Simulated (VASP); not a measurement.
# ScPd in VASP: notebook

The runs below take ScPd through single point, with PBEsol.

Program: VASP 6.6.1. These are calculated values, not measurements. Logs are shortened: lines on timing, memory, paths and dates and some standing lists are left out, and cuts for length are marked.

**1. The cell of the first run**

Symmetry: Pm-3m, No. 221, cubic system. Conventional cell: a = 3.283 Å, b = 3.283 Å, c = 3.283 Å, α = 90.00°, β = 90.00°, γ = 90.00°. Sc (site symmetry m-3m) has 8 Pd at 2.84 Å and 6 Sc at 3.28 Å within 3.7 Å. Within 3.7 Å of Pd (site symmetry m-3m) lie 8 Sc at 2.84 Å and 6 Pd at 3.28 Å.

**2. Single point, PBEsol**

INCAR reads:

```
SYSTEM = ScPd
PREC = Accurate ; ENCUT = 500
EDIFF = 1E-6 ; ISMEAR = -1
SIGMA = 0.1 ; LREAL = .False.
LASPH = .True. ; NELM = 120
ALGO = Normal ; ISIF = 2
LWAVE = .False. ; LCHARG = .False.
GGA = PS ; NBANDS = 18
GGA_COMPAT = .False.
```

KPOINTS reads:

```
regular mesh
0
Gamma
  11 11 11
  0 0 0
```

POSCAR reads:

```
ScPd
1.0
    3.2830000000      0.0000000000      0.0000000000
    0.0000000000      3.2830000000      0.0000000000
    0.0000000000      0.0000000000      3.2830000000
Sc Pd
1 1
Direct
    0.5000000000      0.5000000000      0.5000000000
    0.0000000000      0.0000000000      0.0000000000
```

Potentials or basis: VASP PAW PBE potentials, release 64 (Sc_sv, Pd).

On the command line:

```
cat potpaw_PBE.64/Sc_sv/POTCAR potpaw_PBE.64/Pd/POTCAR > POTCAR
mpirun -np 1 vasp_std > vasp.out
```

OUTCAR:

```text
SYSTEM = ScPd
   PREC = Accurate
   ENCUT = 500
   EDIFF = 1E-6
   ISMEAR = -1
   LREAL = .False.
   LASPH = .True.
   NELM = 120
   ISIF = 2
   GGA = PS

 ion  position               nearest neighbor table
   1  0.500  0.500  0.500-   2 2.84   2 2.84   2 2.84   2 2.84   2 2.84   2 2.84   2 2.84   2 2.84

   2  0.000  0.000  0.000-   1 2.84   1 2.84   1 2.84   1 2.84   1 2.84   1 2.84   1 2.84   1 2.84

  LATTYP: Found a simple cubic cell.
 ALAT       =     3.2830000000

  Lattice vectors:

 A1 = (   3.2830000000,   0.0000000000,   0.0000000000)
 A2 = (   0.0000000000,   3.2830000000,   0.0000000000)
 A3 = (   0.0000000000,   0.0000000000,   3.2830000000)

Analysis of symmetry for initial positions (statically):
=====================================================================
 Subroutine PRICEL returns:
 Original cell was already a primitive cell.

 Routine SETGRP: Setting up the symmetry group for a
 simple cubic supercell.

 Subroutine GETGRP returns: Found 48 space group operations
 (whereof 48 operations were pure point group operations)
 out of a pool of 48 trial point group operations.

The static configuration has the point symmetry O_h .

Analysis of symmetry for dynamics (positions and initial velocities):
=====================================================================
 Subroutine PRICEL returns:
 Original cell was already a primitive cell.

 Routine SETGRP: Setting up the symmetry group for a
 simple cubic supercell.

 Subroutine GETGRP returns: Found 48 space group operations
 (whereof 48 operations were pure point group operations)
 out of a pool of 48 trial point group operations.

The dynamic configuration has the point symmetry O_h .

 Subroutine INISYM returns: Found 48 space group operations
 (whereof 48 operations are pure point group operations),
 and found     1 'primitive' translations

----------------------------------------------------------------------------------------

                                     Primitive cell

  volume of cell :      35.3845

  direct lattice vectors                    reciprocal lattice vectors
     3.283000000  0.000000000  0.000000000     0.304599452  0.000000000  0.000000000
     0.000000000  3.283000000  0.000000000     0.000000000  0.304599452  0.000000000
     0.000000000  0.000000000  3.283000000     0.000000000  0.000000000  0.304599452

  length of vectors
     3.283000000  3.283000000  3.283000000     0.304599452  0.304599452  0.304599452

  position of ions in fractional coordinates (direct lattice)
     0.500000000  0.500000000  0.500000000
     0.000000000  0.000000000  0.000000000

  ion indices of the primitive-cell ions
   primitive index   ion index
                 1           1
                 2           2

----------------------------------------------------------------------------------------

 KPOINTS: regular mesh

Automatic generation of k-mesh.
 Grid dimensions read from file:
 generate k-points for:   11   11   11

 Generating k-lattice:

  Cartesian coordinates                     Fractional coordinates (reciprocal lattice)
     0.027690859  0.000000000  0.000000000     0.090909091  0.000000000  0.000000000
     0.000000000  0.027690859  0.000000000     0.000000000  0.090909091  0.000000000
     0.000000000  0.000000000  0.027690859     0.000000000  0.000000000  0.090909091

  Length of vectors
     0.027690859  0.027690859  0.027690859

  Shift w.r.t. Gamma in fractional coordinates (k-lattice)
     0.000000000  0.000000000  0.000000000

 Subroutine IBZKPT returns following result:
 ===========================================

 Found     56 irreducible k-points:

 Following reciprocal coordinates:
            Coordinates               Weight
  0.000000  0.000000  0.000000      1.000000
  0.090909  0.000000  0.000000      6.000000
  0.181818  0.000000  0.000000      6.000000
  0.272727  0.000000  0.000000      6.000000
  0.363636  0.000000  0.000000      6.000000
  0.454545  0.000000  0.000000      6.000000
[... 16 lines left out ...]
  0.181818  0.090909  0.090909     24.000000
  0.272727  0.090909  0.090909     24.000000
 [... further k-points ...]
   k-points           NKPTS =     56   k-points in BZ     NKDIM =     56   number of bands    NBANDS=     18
   number of dos      NEDOS =    301   number of ions     NIONS =      2
   total plane-waves  NPLWV =  13824
   dimension x,y,z NGX =    24 NGY =   24 NGZ =   24
   dimension x,y,z NGXF=    48 NGYF=   48 NGZF=   48
   ions per type =               1   1
   NGX,Y,Z   is equivalent  to a cutoff of  12.15, 12.15, 12.15 a.u.
   NGXF,Y,Z  is equivalent  to a cutoff of  24.31, 24.31, 24.31 a.u.
 SYSTEM =  ScPd
   PREC   = accura    normal or accurate (medium, high low for compatibility)
   ISTART =      0    job   : 0-new  1-cont  2-samecut
   ICHARG =      2    charge: 1-file 2-atom 10-const
   ISPIN  =      1    spin polarized calculation?
   LNONCOLLINEAR =      F non collinear calculations
   LSORBIT =      F    spin-orbit coupling
   LASPH  =      T    aspherical Exc in radial PAW
   ENCUT  =  500.0 eV  36.75 Ry    6.06 a.u.   5.99  5.99  5.99*2*pi/ulx,y,z
   NELM   =    120;   NELMIN=  2; NELMDL= -5     # of ELM steps
   EDIFF  = 0.1E-05   stopping-criterion for ELM
   LREAL  =      F    real-space projection
   EDIFFG = 0.1E-04   stopping-criterion for IOM
   NSW    =      0    number of steps for IOM
   IBRION =     -1    ionic relax: 0-MD 1-quasi-New 2-CG
   NFREE  =      0    steps in history (QN), initial steepest desc. (CG)
   ISIF   =      2    stress and relaxation
   ISYM   =      2    0-nonsym 1-usesym 2-fastsym
   POTIM  = 0.5000    time-step for ionic-motion
   TEBEG  =    0.0;   TEEND  =   0.0 temperature during run
   PSTRESS=    0.0 pullay stress
   NELECT =      21.0000    total number of electrons
   NUPDOWN=      -1.0000    fix difference up-down
   EMIN   =  10.00;   EMAX   =-10.00  energy-range for DOS
   EFERMI =   0.00;   METHOD = LEGACY
   ISMEAR =    -1;   SIGMA  =   0.10  broadening in eV -4-tet -1-fermi 0-gaus
   EFERMI_NEDOS =   21; number of points for ismear=-14 and -15
   IALGO  =     38    algorithm
   IMIX   =      4    mixing-type and parameters
     AMIX     =   0.40;   BMIX     =  1.00
     AMIX_MAG =   1.60;   BMIX_MAG =  1.00
  volume/ion in A,a.u.               =      17.69       119.39
  Fermi-wavevector in a.u.,A,eV,Ry     =   1.375763  2.599816 25.752082  1.892725
  Thomas-Fermi vector in A             =   2.501069
   LORBIT       =      0    0 simple, 1 ext, 2 COOP (PROOUT), +10 PAW based schemes
   GGA     = PS    functional components
   LHFCALC =     F    Hartree Fock is set to
   AEXX    =    0.0000 exact exchange contribution
   IVDW    =     0    specifies the selected vdW correction
   LEPSILON=     F    determine dielectric tensor
   LRPA    =     F    only Hartree local field effects (RPA)
 non-spin polarized calculation
  energy-cutoff  :      500.00
  volume of cell :       35.38
 maximum number of plane-waves:       913
 NGX is ok and might be reduce to    24
   NGX = 11   NGY = 11   NGZ = 11

 number of electron      21.0000005 magnetization

 Free energy of the ion-electron system (eV)
  ---------------------------------------------------
  ext. energy  EPLUGINS =         0.00000000
  ---------------------------------------------------
  free energy    TOTEN  =       -14.37300422 eV

  energy without entropy =      -14.33145596  energy(sigma->0) =      -14.35223009

 E-fermi :   7.3346     XC(G=0): -11.8650

 val. band max:        7.3296522781   @ k =   0.4545   0.4545   0.1818
 cond. band min:       7.3502153836   @ k =   0.4545   0.0000   0.0000
 fundamental gap:      0.0205631055
 Fermi energy:         7.3346481292

 k-point     1 :       0.0000    0.0000    0.0000
  band No.  band energies     occupation
      1     -42.3229      2.00000
      2     -20.9389      2.00000
      3     -20.9389      2.00000
      4     -20.9389      2.00000
      5       0.4905      2.00000
      6       2.5860      2.00000
[... 10 lines left out ...]
     17      14.8806      0.00000
     18      14.8806      0.00000

 k-point     2 :       0.0909    0.0000    0.0000
  band No.  band energies     occupation
      1     -42.3213      2.00000
      2     -20.9569      2.00000
      3     -20.9378      2.00000
      4     -20.9378      2.00000
      5       0.6336      2.00000
      6       2.6334      2.00000
[... 10 lines left out ...]
     17      15.2918      0.00000
     18      15.2918      0.00000

 k-point     3 :       0.1818    0.0000    0.0000
  band No.  band energies     occupation
      1     -42.3168      2.00000
      2     -21.0051      2.00000
      3     -20.9350      2.00000
      4     -20.9350      2.00000
      5       1.0463      2.00000
      6       2.7670      2.00000
[... 10 lines left out ...]
     17      16.3187      0.00000
     18      16.3187      0.00000

 k-point     4 :       0.2727    0.0000    0.0000
  band No.  band energies     occupation
      1     -42.3110      2.00000
      2     -21.0676      2.00000
      3     -20.9312      2.00000
      4     -20.9312      2.00000
      5       1.6680      2.00000
      6       2.9590      2.00000
[... 375 lines left out ...]
      4     -20.9528      2.00000
      5       0.9104      2.00000
      6       2.7713      2.00000
[... 10 lines left out ...]
     17      14.9233      0.00000
     18      15.1905      0.00000

 k-point    23 :       0.1818    0.0909    0.0909
  band No.  band energies     occupation
      1     -42.3137      2.00000
      2     -21.0021      2.00000
      3     -20.9519      2.00000
      4     -20.9499      2.00000
      5       1.3027      2.00000
      6       2.8904      2.00000
[... 10 lines left out ...]
     17      15.8694      0.00000
     18      15.8831      0.00000

 k-point    24 :       0.2727    0.0909    0.0909
  band No.  band energies     occupation
      1     -42.3080      2.00000
      2     -21.0634      2.00000
      3     -20.9470      2.00000
      4     -20.9461      2.00000
      5       1.8818      2.00000
      6       3.0608      2.00000
[... 10 lines left out ...]
     17      16.8848      0.00000
     18      17.1049      0.00000

 [... further k-points ...]

------------------------ aborting loop because EDIFF is reached ----------------------------------------

  FORCE on cell =-STRESS in cart. coord.  units (eV):
  Direction    XX          YY          ZZ          XY          YZ          ZX
  --------------------------------------------------------------------------------------
  -------------------------------------------------------------------------------------
  Total       -0.3795407     -0.3795407     -0.3795407     -0.0000000      0.0000000      0.0000000
  in kB      -17.1852670    -17.1852670    -17.1852670     -0.0000000      0.0000000      0.0000000
  external PRESSURE =     -17.1852670 kB  Pullay stress =       0.0000000 kB

 VOLUME and BASIS-vectors are now :
 -----------------------------------------------------------------------------
  energy-cutoff  :      500.00
  volume of cell :       35.38
      direct lattice vectors                 reciprocal lattice vectors
     3.283000000  0.000000000  0.000000000     0.304599452  0.000000000  0.000000000
     0.000000000  3.283000000  0.000000000     0.000000000  0.304599452  0.000000000
     0.000000000  0.000000000  3.283000000     0.000000000  0.000000000  0.304599452

 POSITION                                       TOTAL-FORCE (eV/Angst)
 -----------------------------------------------------------------------------------
      1.64150      1.64150      1.64150         0.000000      0.000000      0.000000
      0.00000      0.00000      0.00000         0.000000      0.000000      0.000000
 -----------------------------------------------------------------------------------
    total drift:                                0.000000      0.000000     -0.000000

  FREE ENERGIE OF THE ION-ELECTRON SYSTEM (eV)
  ---------------------------------------------------
  free  energy   TOTEN  =       -14.3730042159 eV

  energy  without entropy=      -14.3314559564  energy(sigma->0) =      -14.35223009
```

Wall time 30 s (1 thread of Intel Xeon 8259CL, shared host); peak memory 0.16 GiB.

Results:

| Property | Result |
| --- | --- |
| Free energy | -14.3730 eV |
| Pressure | -1.7 GPa |
| Band gap on the k mesh | zero (an odd number of electrons rules out a gap without spin polarisation) |

Levels at points of the mesh, in eV from the Fermi level:
```tsv
k point	band 7	band 8	band 9	band 10	band 11	band 12	band 13	band 14
(0.00, 0.00, 0.00)	-4.75	-2.91	-2.91	-2.91	1.13	1.13	3.25	3.25
```

Caveat: the PAW data sets were made with another functional, which shifts forces and pressure a little.

**3. Single point, PBEsol**

INCAR reads:

```
PREC = Accurate
ENCUT = 500
EDIFF = 1E-6
ISMEAR = -1
SIGMA = 0.1
LREAL = False
LASPH = True
NELM = 120
ALGO = Normal
ISIF = 2
LWAVE = False
LCHARG = False
GGA = PS
NBANDS = 18
GGA_COMPAT = False
```

KPOINTS reads:

```
Automatic mesh
0
Gamma
  11 11 11
```

POSCAR reads:

```
ScPd
1.0
    3.2830000000     -0.0164150000     -0.0164150000
   -0.0164150000      3.2830000000     -0.0164150000
   -0.0164150000     -0.0164150000      3.2830000000
Sc Pd
1 1
Direct
    0.5000000000      0.5000000000      0.5000000000
    0.0000000000      0.0000000000      0.0000000000
```

Potentials or basis: VASP PAW PBE potentials, release 64 (Sc_sv, Pd).

On the command line:

```
cat potpaw_PBE.64/Sc_sv/POTCAR potpaw_PBE.64/Pd/POTCAR > POTCAR
mpirun -np 1 vasp_std > vasp.out
```

OUTCAR:

```text
PREC = Accurate
   ENCUT = 500
   EDIFF = 1E-6
   ISMEAR = -1
   LREAL = False
   LASPH = True
   NELM = 120
   ISIF = 2
   GGA = PS

 ion  position               nearest neighbor table
   1  0.500  0.500  0.500-   2 2.81   2 2.81   2 2.85   2 2.85   2 2.85   2 2.85   2 2.85   2 2.85

   2  0.000  0.000  0.000-   1 2.81   1 2.81   1 2.85   1 2.85   1 2.85   1 2.85   1 2.85   1 2.85

  LATTYP: Found a trigonal (rhomboedric) cell.
 ALAT       =     3.2830820740
 COS(alpha) =    -0.0099745013

  Lattice vectors:

 A1 = (   3.2830000000,  -0.0164150000,  -0.0164150000)
 A2 = (  -0.0164150000,   3.2830000000,  -0.0164150000)
 A3 = (  -0.0164150000,  -0.0164150000,   3.2830000000)

Analysis of symmetry for initial positions (statically):
=====================================================================
 Subroutine PRICEL returns:
 Original cell was already a primitive cell.

 Routine SETGRP: Setting up the symmetry group for a
 trigonal (rhombohedral) supercell.

 Subroutine GETGRP returns: Found 12 space group operations
[... 160 lines left out ...]
  free energy    TOTEN  =       -14.37144775 eV

  energy without entropy =      -14.32989675  energy(sigma->0) =      -14.35067225

 E-fermi :   7.3354     XC(G=0): -11.8653

 val. band max:        7.3203707288   @ k =  -0.4545   0.3636   0.0000
 cond. band min:       7.3458235900   @ k =  -0.4545   0.4545   0.1818
 fundamental gap:      0.0254528612
 Fermi energy:         7.3354313195

 k-point     1 :       0.0000    0.0000    0.0000
  band No.  band energies     occupation
      1     -42.3216      2.00000
      2     -20.9400      2.00000
      3     -20.9365      2.00000
      4     -20.9365      2.00000
      5       0.4913      2.00000
      6       2.5859      2.00000
[... 481 lines left out ...]
      5       1.5254      2.00000
      6       2.9352      2.00000
[... 10 lines left out ...]
     17      14.8812      0.00000
     18      17.2362      0.00000

 [... further k-points ...]

------------------------ aborting loop because EDIFF is reached ----------------------------------------

  FORCE on cell =-STRESS in cart. coord.  units (eV):
  Direction    XX          YY          ZZ          XY          YZ          ZX
  --------------------------------------------------------------------------------------
  -------------------------------------------------------------------------------------
  Total       -0.3732570     -0.3732570     -0.3732570      0.1059555      0.1059555      0.1059555
  in kB      -16.9020169    -16.9020169    -16.9020169      4.7979314      4.7979314      4.7979314
  external PRESSURE =     -16.9020169 kB  Pullay stress =       0.0000000 kB

 VOLUME and BASIS-vectors are now :
 -----------------------------------------------------------------------------
  energy-cutoff  :      500.00
  volume of cell :       35.38
      direct lattice vectors                 reciprocal lattice vectors
     3.283000000 -0.016415000 -0.016415000     0.304614759  0.001530727  0.001530727
    -0.016415000  3.283000000 -0.016415000     0.001530727  0.304614759  0.001530727
    -0.016415000 -0.016415000  3.283000000     0.001530727  0.001530727  0.304614759

 POSITION                                       TOTAL-FORCE (eV/Angst)
 -----------------------------------------------------------------------------------
      1.62509      1.62509      1.62508         0.000000      0.000000      0.000000
      0.00000      0.00000      0.00000        -0.000000     -0.000000      0.000000
 -----------------------------------------------------------------------------------
    total drift:                                0.000000      0.000000     -0.000000

  FREE ENERGIE OF THE ION-ELECTRON SYSTEM (eV)
  ---------------------------------------------------
  free  energy   TOTEN  =       -14.3714477470 eV

  energy  without entropy=      -14.3298967482  energy(sigma->0) =      -14.35067225
```

OSZICAR:

```text
N       E                     dE             d eps       ncg     rms          rms(c)
DAV:   1     0.194409383907E+03    0.19441E+03   -0.99059E+03  5312   0.115E+03
DAV:   2    -0.775957233903E+01   -0.20217E+03   -0.19582E+03  5408   0.364E+02
DAV:   3    -0.156910179825E+02   -0.79314E+01   -0.77002E+01  6560   0.840E+01
DAV:   4    -0.158690193390E+02   -0.17800E+00   -0.17755E+00  7192   0.123E+01
DAV:   5    -0.158742998668E+02   -0.52805E-02   -0.52802E-02  6880   0.187E+00    0.863E+00
DAV:   6    -0.145753949178E+02    0.12989E+01   -0.20699E+00  7168   0.189E+01    0.332E+00
DAV:   7    -0.143994274529E+02    0.17597E+00   -0.75660E-01  6970   0.772E+00    0.107E+00
DAV:   8    -0.143775224957E+02    0.21905E-01   -0.85984E-02  8072   0.278E+00    0.581E-01
DAV:   9    -0.143729246032E+02    0.45979E-02   -0.27442E-02  6518   0.246E+00    0.284E-01
DAV:  10    -0.143715462248E+02    0.13784E-02   -0.80156E-03  6878   0.118E+00    0.635E-02
DAV:  11    -0.143714484916E+02    0.97733E-04   -0.47474E-04  7934   0.274E-01    0.135E-02
DAV:  12    -0.143714477392E+02    0.75238E-06   -0.10333E-05  5844   0.282E-02    0.362E-03
DAV:  13    -0.143714477470E+02   -0.77821E-08   -0.52529E-07  3018   0.875E-03
   1 F= -.14371448E+02 E0= -.14350672E+02  d E =-.415510E-01
```

stdout:

```text
POSCAR found type information on POSCAR ScPd
 POSCAR found :  2 types and       2 ions
 scaLAPACK will be used
 -----------------------------------------------------------------------------
|                                                                             |
|                                                                             |
|     You enforced a specific xc type in the INCAR file but a different       |
|     I HOPE YOU KNOW WHAT YOU ARE DOING!                                     |
|                                                                             |
 -----------------------------------------------------------------------------

 LDA part: xc-table for (Slater+PW92), standard interpolation
 POSCAR, INCAR and KPOINTS ok, starting setup
 FFT: planning ... GRIDC
 FFT: planning ... GRID_SOFT
 FFT: planning ... GRID
 WAVECAR not read
 entering main loop
```

Wall time 67 s (1 thread of Intel Xeon 8259CL, shared host); peak memory 0.21 GiB.

Results:

| Item | Value |
| --- | --- |
| Free energy | -14.3714 eV |
| Pressure | -1.7 GPa |
| Band gap on the k mesh | zero (an odd number of electrons rules out a gap without spin polarisation) |

Caveat: the PAW data sets were made with another functional, which shifts forces and pressure a little.

(Part 1 of 2 ends here.)
